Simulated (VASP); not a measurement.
# MgTl (R-3m) in VASP: notebook

MgTl is run at these levels: PBEsol; tasks: single point.

All numbers are computed with VASP 6.6.1; they aren't measurements. Logs are shortened: lines on timing, memory, paths and dates and some standing lists are left out, and cuts for length are marked.

### Step 1. The cell of the first run

Symmetry: R-3m, No. 166, trigonal system. Conventional cell: a = 5.267 Å, b = 5.267 Å, c = 5.999 Å, α = 90.00°, β = 90.00°, γ = 120.00°. Mg (site symmetry -3m) has 8 Tl at 3.00 to 3.20 Å and 6 Mg at 3.64 Å within 3.9 Å. Tl (site symmetry -3m) has 8 Mg at 3.00 to 3.20 Å and 6 Tl at 3.64 Å within 3.9 Å.

### Step 2. Single point, PBEsol

Contents of INCAR:

```
SYSTEM = MgTl
ALGO = Fast ; EDIFF = 1E-7
ENCUT = 520 ; GGA = PS
ISIF = 2 ; ISMEAR = 0
LASPH = .True. ; LCHARG = .False.
LREAL = .False. ; LWAVE = .False.
NBANDS = 14 ; NELM = 80
PREC = Accurate ; SIGMA = 0.15
```

Contents of KPOINTS:

```
k-points
0
Gamma
  14 14 14
  0 0 0
```

Contents of POSCAR:

```
MgTl
1.0
    3.6371102402     -0.0868934187     -0.0868934187
   -0.0868934187      3.6371102402     -0.0868934187
   -0.0868934187     -0.0868934187      3.6371102402
Mg Tl
1 1
Direct
    0.0000000000      0.0000000000      0.0000000000
    0.5000000000      0.5000000000      0.5000000000
```

Potentials or basis: VASP PAW PBE potentials, release 64 (Mg, Tl_d).

On the command line:

```
$ cat potpaw_PBE.64/Mg/POTCAR potpaw_PBE.64/Tl_d/POTCAR > POTCAR
$ mpirun -np 1 vasp_std > vasp.out
```

OUTCAR:

```text
SYSTEM = MgTl
   EDIFF = 1E-7
   ENCUT = 520
   GGA = PS
   ISIF = 2
   ISMEAR = 0
   LASPH = .True.
   LREAL = .False.
   NELM = 80
   PREC = Accurate

 ion  position               nearest neighbor table
   1  0.000  0.000  0.000-   2 3.00   2 3.00   2 3.20   2 3.20   2 3.20   2 3.20   2 3.20   2 3.20

   2  0.500  0.500  0.500-   1 3.00   1 3.00   1 3.20   1 3.20   1 3.20   1 3.20   1 3.20   1 3.20

  LATTYP: Found a trigonal (rhomboedric) cell.
 ALAT       =     3.6391856001
 COS(alpha) =    -0.0471569688

  Lattice vectors:

 A1 = (   3.6371102402,  -0.0868934187,  -0.0868934187)
 A2 = (  -0.0868934187,   3.6371102402,  -0.0868934187)
 A3 = (  -0.0868934187,  -0.0868934187,   3.6371102402)

Analysis of symmetry for initial positions (statically):
=====================================================================
 Subroutine PRICEL returns:
 Original cell was already a primitive cell.

 Routine SETGRP: Setting up the symmetry group for a
 trigonal (rhombohedral) supercell.

 Subroutine GETGRP returns: Found 12 space group operations
 (whereof 12 operations were pure point group operations)
 out of a pool of 12 trial point group operations.

The static configuration has the point symmetry D_3d.

Analysis of symmetry for dynamics (positions and initial velocities):
=====================================================================
 Subroutine PRICEL returns:
 Original cell was already a primitive cell.

 Routine SETGRP: Setting up the symmetry group for a
 trigonal (rhombohedral) supercell.

 Subroutine GETGRP returns: Found 12 space group operations
 (whereof 12 operations were pure point group operations)
 out of a pool of 12 trial point group operations.

The dynamic configuration has the point symmetry D_3d.

 Subroutine INISYM returns: Found 12 space group operations
 (whereof 12 operations are pure point group operations),
 and found     1 'primitive' translations

----------------------------------------------------------------------------------------

                                     Primitive cell

  volume of cell :      48.0301

  direct lattice vectors                    reciprocal lattice vectors
     3.637110240 -0.086893419 -0.086893419     0.275265467  0.006737267  0.006737267
    -0.086893419  3.637110240 -0.086893419     0.006737267  0.275265467  0.006737267
    -0.086893419 -0.086893419  3.637110240     0.006737267  0.006737267  0.275265467

  length of vectors
     3.639185600  3.639185600  3.639185600     0.275430316  0.275430316  0.275430316

  position of ions in fractional coordinates (direct lattice)
     0.000000000  0.000000000  0.000000000
     0.500000000  0.500000000  0.500000000

[... 91 lines left out ...]
   ISMEAR =     0;   SIGMA  =   0.15  broadening in eV -4-tet -1-fermi 0-gaus
   EFERMI_NEDOS =   21; number of points for ismear=-14 and -15
   IALGO  =     68    algorithm
   IMIX   =      4    mixing-type and parameters
     AMIX     =   0.40;   BMIX     =  1.00
     AMIX_MAG =   1.60;   BMIX_MAG =  1.00
  volume/ion in A,a.u.               =      24.02       162.06
  Fermi-wavevector in a.u.,A,eV,Ry     =   1.110710  2.098938 16.785202  1.233678
  Thomas-Fermi vector in A             =   2.247265
   LORBIT       =      0    0 simple, 1 ext, 2 COOP (PROOUT), +10 PAW based schemes
   GGA     = PS    functional components
   LHFCALC =     F    Hartree Fock is set to
   AEXX    =    0.0000 exact exchange contribution
   IVDW    =     0    specifies the selected vdW correction
   LEPSILON=     F    determine dielectric tensor
   LRPA    =     F    only Hartree local field effects (RPA)
 non-spin polarized calculation
 RMM-DIIS sequential band-by-band and
 Gauss-broadening in eV      SIGMA  =   0.15
  energy-cutoff  :      520.00
  volume of cell :       48.03
 maximum number of plane-waves:      1306
   NGX = 13   NGY = 13   NGZ = 13

 number of electron      14.9999994 magnetization

 Free energy of the ion-electron system (eV)
  ---------------------------------------------------
  ext. energy  EPLUGINS =         0.00000000
  ---------------------------------------------------
  free energy    TOTEN  =        -4.51948603 eV

  energy without entropy =       -4.51008362  energy(sigma->0) =       -4.51478482

 E-fermi :   5.4523     XC(G=0):  -9.8401

 val. band max:        5.4450318352   @ k =   0.2143   0.2143   0.2143
 cond. band min:       5.4571783243   @ k =  -0.2857   0.2143   0.0000
 fundamental gap:      0.0121464891
 Fermi energy:         5.4522947029

 k-point     1 :       0.0000    0.0000    0.0000
  band No.  band energies     occupation
      1      -6.2909      2.00000
      2      -6.2909      2.00000
      3      -5.9834      2.00000
      4      -5.9267      2.00000
      5      -5.9267      2.00000
      6      -4.1415      2.00000
      7       7.5788      0.00000
      8       8.0793      0.00000
      9       8.0793      0.00000
     10       8.9233      0.00000
     11      10.7626      0.00000
     12      10.7626      0.00000
     13      17.9933      0.00000
     14      17.9933      0.00000
[... 377 lines left out ...]
      1      -6.2341      2.00000
      2      -6.0965      2.00000
      3      -6.0669      2.00000
      4      -6.0130      2.00000
      5      -5.9542      2.00000
      6      -2.9197      2.00000
      7       3.0862      2.00000
      8       6.3721      0.00000
      9       9.1553      0.00000
     10      11.0499      0.00000
     11      12.6634      0.00000
     12      13.7460      0.00000
     13      14.5512      0.00000
     14      15.8957      0.00000

 [... further k-points ...]

------------------------ aborting loop because EDIFF is reached ----------------------------------------

  FORCE on cell =-STRESS in cart. coord.  units (eV):
  Direction    XX          YY          ZZ          XY          YZ          ZX
  --------------------------------------------------------------------------------------
  -------------------------------------------------------------------------------------
  Total       -0.1614094     -0.1614094     -0.1614094      0.1677387      0.1677387      0.1677387
  in kB       -5.3842601     -5.3842601     -5.3842601      5.5953940      5.5953940      5.5953940
  external PRESSURE =      -5.3842601 kB  Pullay stress =       0.0000000 kB

 VOLUME and BASIS-vectors are now :
 -----------------------------------------------------------------------------
  energy-cutoff  :      520.00
  volume of cell :       48.03
      direct lattice vectors                 reciprocal lattice vectors
     3.637110240 -0.086893419 -0.086893419     0.275265467  0.006737267  0.006737267
    -0.086893419  3.637110240 -0.086893419     0.006737267  0.275265467  0.006737267
    -0.086893419 -0.086893419  3.637110240     0.006737267  0.006737267  0.275265467

 POSITION                                       TOTAL-FORCE (eV/Angst)
 -----------------------------------------------------------------------------------
      0.00000      0.00000      0.00000         0.000000      0.000000      0.000000
      1.73166      1.73166      1.73166        -0.000000     -0.000000     -0.000000
 -----------------------------------------------------------------------------------
    total drift:                               -0.000000      0.000000      0.000000

  FREE ENERGIE OF THE ION-ELECTRON SYSTEM (eV)
  ---------------------------------------------------
  free  energy   TOTEN  =        -4.5194860284 eV

  energy  without entropy=       -4.5100836193  energy(sigma->0) =       -4.51478482
```

OSZICAR:

```text
N       E                     dE             d eps       ncg     rms          rms(c)
DAV:   1     0.549040128818E+02    0.54904E+02   -0.72712E+03  8520   0.906E+02
DAV:   2    -0.363550430107E+01   -0.58540E+02   -0.56236E+02  9522   0.195E+02
DAV:   3    -0.461994366479E+01   -0.98444E+00   -0.98131E+00 10086   0.220E+01
DAV:   4    -0.462540993242E+01   -0.54663E-02   -0.54655E-02  9924   0.183E+00
DAV:   5    -0.462548558504E+01   -0.75653E-04   -0.75652E-04 10290   0.208E-01    0.254E+00
RMM:   6    -0.455056097721E+01    0.74925E-01   -0.65534E-02  8080   0.193E+00    0.166E+00
RMM:   7    -0.452120674010E+01    0.29354E-01   -0.45991E-02  8228   0.177E+00    0.665E-01
RMM:   8    -0.451955079146E+01    0.16559E-02   -0.55431E-03  8481   0.540E-01    0.480E-02
RMM:   9    -0.451949436792E+01    0.56424E-04   -0.63592E-04  8917   0.201E-01    0.555E-02
RMM:  10    -0.451948424184E+01    0.10126E-04   -0.10807E-04  9318   0.846E-02    0.137E-02
RMM:  11    -0.451948596493E+01   -0.17231E-05   -0.24346E-05  9549   0.333E-02    0.242E-03
RMM:  12    -0.451948582630E+01    0.13863E-06   -0.43726E-06  9551   0.133E-02    0.174E-03
RMM:  13    -0.451948606079E+01   -0.23449E-06   -0.90553E-07  7997   0.553E-03    0.850E-04
RMM:  14    -0.451948602841E+01    0.32379E-07   -0.13357E-07  6387   0.203E-03
   1 F= -.45194860E+01 E0= -.45147848E+01  d E =-.940241E-02
```

Run time: 61 s. Hardware: 1 thread of Intel Xeon 6975P-C (Granite Rapids), shared host; peak memory 0.33 GiB.

What came out:

```
Free energy : -4.5195 eV
Pressure    : -0.5 GPa
```

Stress tensor (GPa, compression positive):
```
-0.54  0.56  0.56
 0.56 -0.54  0.56
 0.56  0.56 -0.54
```

Caveat: the PAW data sets were made with another functional, which shifts forces and pressure a little; spin-orbit coupling is left out, which moves the levels of the heavy elements.

### Step 3. Single point, PBEsol

Contents of INCAR:

```
PREC = Accurate ; ENCUT = 520
EDIFF = 1E-6 ; ISMEAR = 0
SIGMA = 0.15 ; LREAL = False
LASPH = True ; NELM = 60
ALGO = Fast ; ISIF = 2
LWAVE = False ; LCHARG = False
GGA = PS ; NBANDS = 14
```

Contents of KPOINTS:

```
regular mesh
0
Gamma
  14 14 14
```

Contents of POSCAR:

```
MgTl
1.0
    3.6374130882      0.0944782620      0.0944782620
    0.0944782620      3.6374130882      0.0944782620
    0.0944782620      0.0944782620      3.6374130882
Mg Tl
1 1
Direct
    0.0000000000      0.0000000000      0.0000000000
    0.5000000000      0.5000000000      0.5000000000
```

Potentials or basis: VASP PAW PBE potentials, release 64 (Mg, Tl_d).

On the command line:

```
$ cat potpaw_PBE.64/Mg/POTCAR potpaw_PBE.64/Tl_d/POTCAR > POTCAR
$ mpirun -np 1 vasp_std > vasp.out
```

Run time: 52 s. Hardware: 1 thread of Intel Xeon 6975P-C (Granite Rapids), shared host; peak memory 0.32 GiB.

Results (log left out):

```yaml
Free_energy: -4.5224 eV
Pressure: -0.6 GPa
```

Stress tensor (GPa, compression positive):
```
-0.58 -0.28 -0.28
-0.28 -0.58 -0.28
-0.28 -0.28 -0.58
```

Levels at points of the mesh, in eV from the Fermi level:
```csv
k point,band 4,band 5,band 6,band 7,band 8,band 9,band 10,band 11
"(0.00, 0.00, 0.00)",-11.42,-11.37,-9.60,2.29,2.29,2.79,3.47,5.31
"(0.50, 0.00, 0.00)",-11.47,-11.38,-7.38,-4.87,4.35,4.75,5.76,6.25
"(0.50, 0.50, 0.00)",-11.49,-11.20,-5.51,-2.75,-2.37,-0.18,6.55,8.22
"(0.50, 0.50, 0.50)",-11.20,-11.20,-3.75,-0.75,-0.08,-0.08,1.77,2.34
```

Caveat: the PAW data sets were made with another functional, which shifts forces and pressure a little; spin-orbit coupling is left out, which moves the levels of the heavy elements.
